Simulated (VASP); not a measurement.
Wanted: the native input for a VASP 6.6.1 run.

```yaml
Task: single point
Functional: LDA
Potentials_or_basis: VASP PAW LDA potentials, release 64 (Li_sv)
Cutoff: 520 eV
k_mesh: 10 × 10 × 10
Occupations: fermi-dirac, width 0.02 eV
Spin: no spin polarisation
Dipole_correction: no
Further_INCAR_settings: ALGO = Normal; EDIFF = 1e-07; NBANDS = 8
```

The structure of Li lies in POSCAR:

```
Li
1.0
   -1.6836890975      1.6836890975      1.6836890975
    1.6836890975     -1.6836890975      1.6836890975
    1.6836890975      1.6836890975     -1.6836890975
Li
1
Direct
    0.0000000000      0.0000000000      0.0000000000
```

The input as run:

INCAR

```
SYSTEM = Li
  PREC = Accurate
  ENCUT = 520
  EDIFF = 1E-7
  ISMEAR = -1
  SIGMA = 0.02
  LREAL = .FALSE.
  LASPH = .TRUE.
  NELM = 80
  ALGO = Normal
  ISIF = 2
  LWAVE = .FALSE.
  LCHARG = .TRUE.
  GGA = CA
  LELF = .TRUE.
  LVHAR = .TRUE.
  NBANDS = 8
```

KPOINTS

```
regular mesh
0
G
  10 10 10
  0 0 0
```

Potentials or basis: VASP PAW LDA potentials, release 64 (Li_sv).

Run with:

```bash
$ cat potpaw_LDA.64/Li_sv/POTCAR > POTCAR
$ mpirun -np 1 vasp_std > vasp.out
```

Results of the run:

| Quantity | Value |
| --- | --- |
| Band gap on the k mesh | none (metal or under the smearing width) |

Run time: 3.2 s on 1 thread of Intel(R) Xeon(R) Platinum 8488C (Sapphire Rapids) (shared host), peak memory 0.12 GiB.
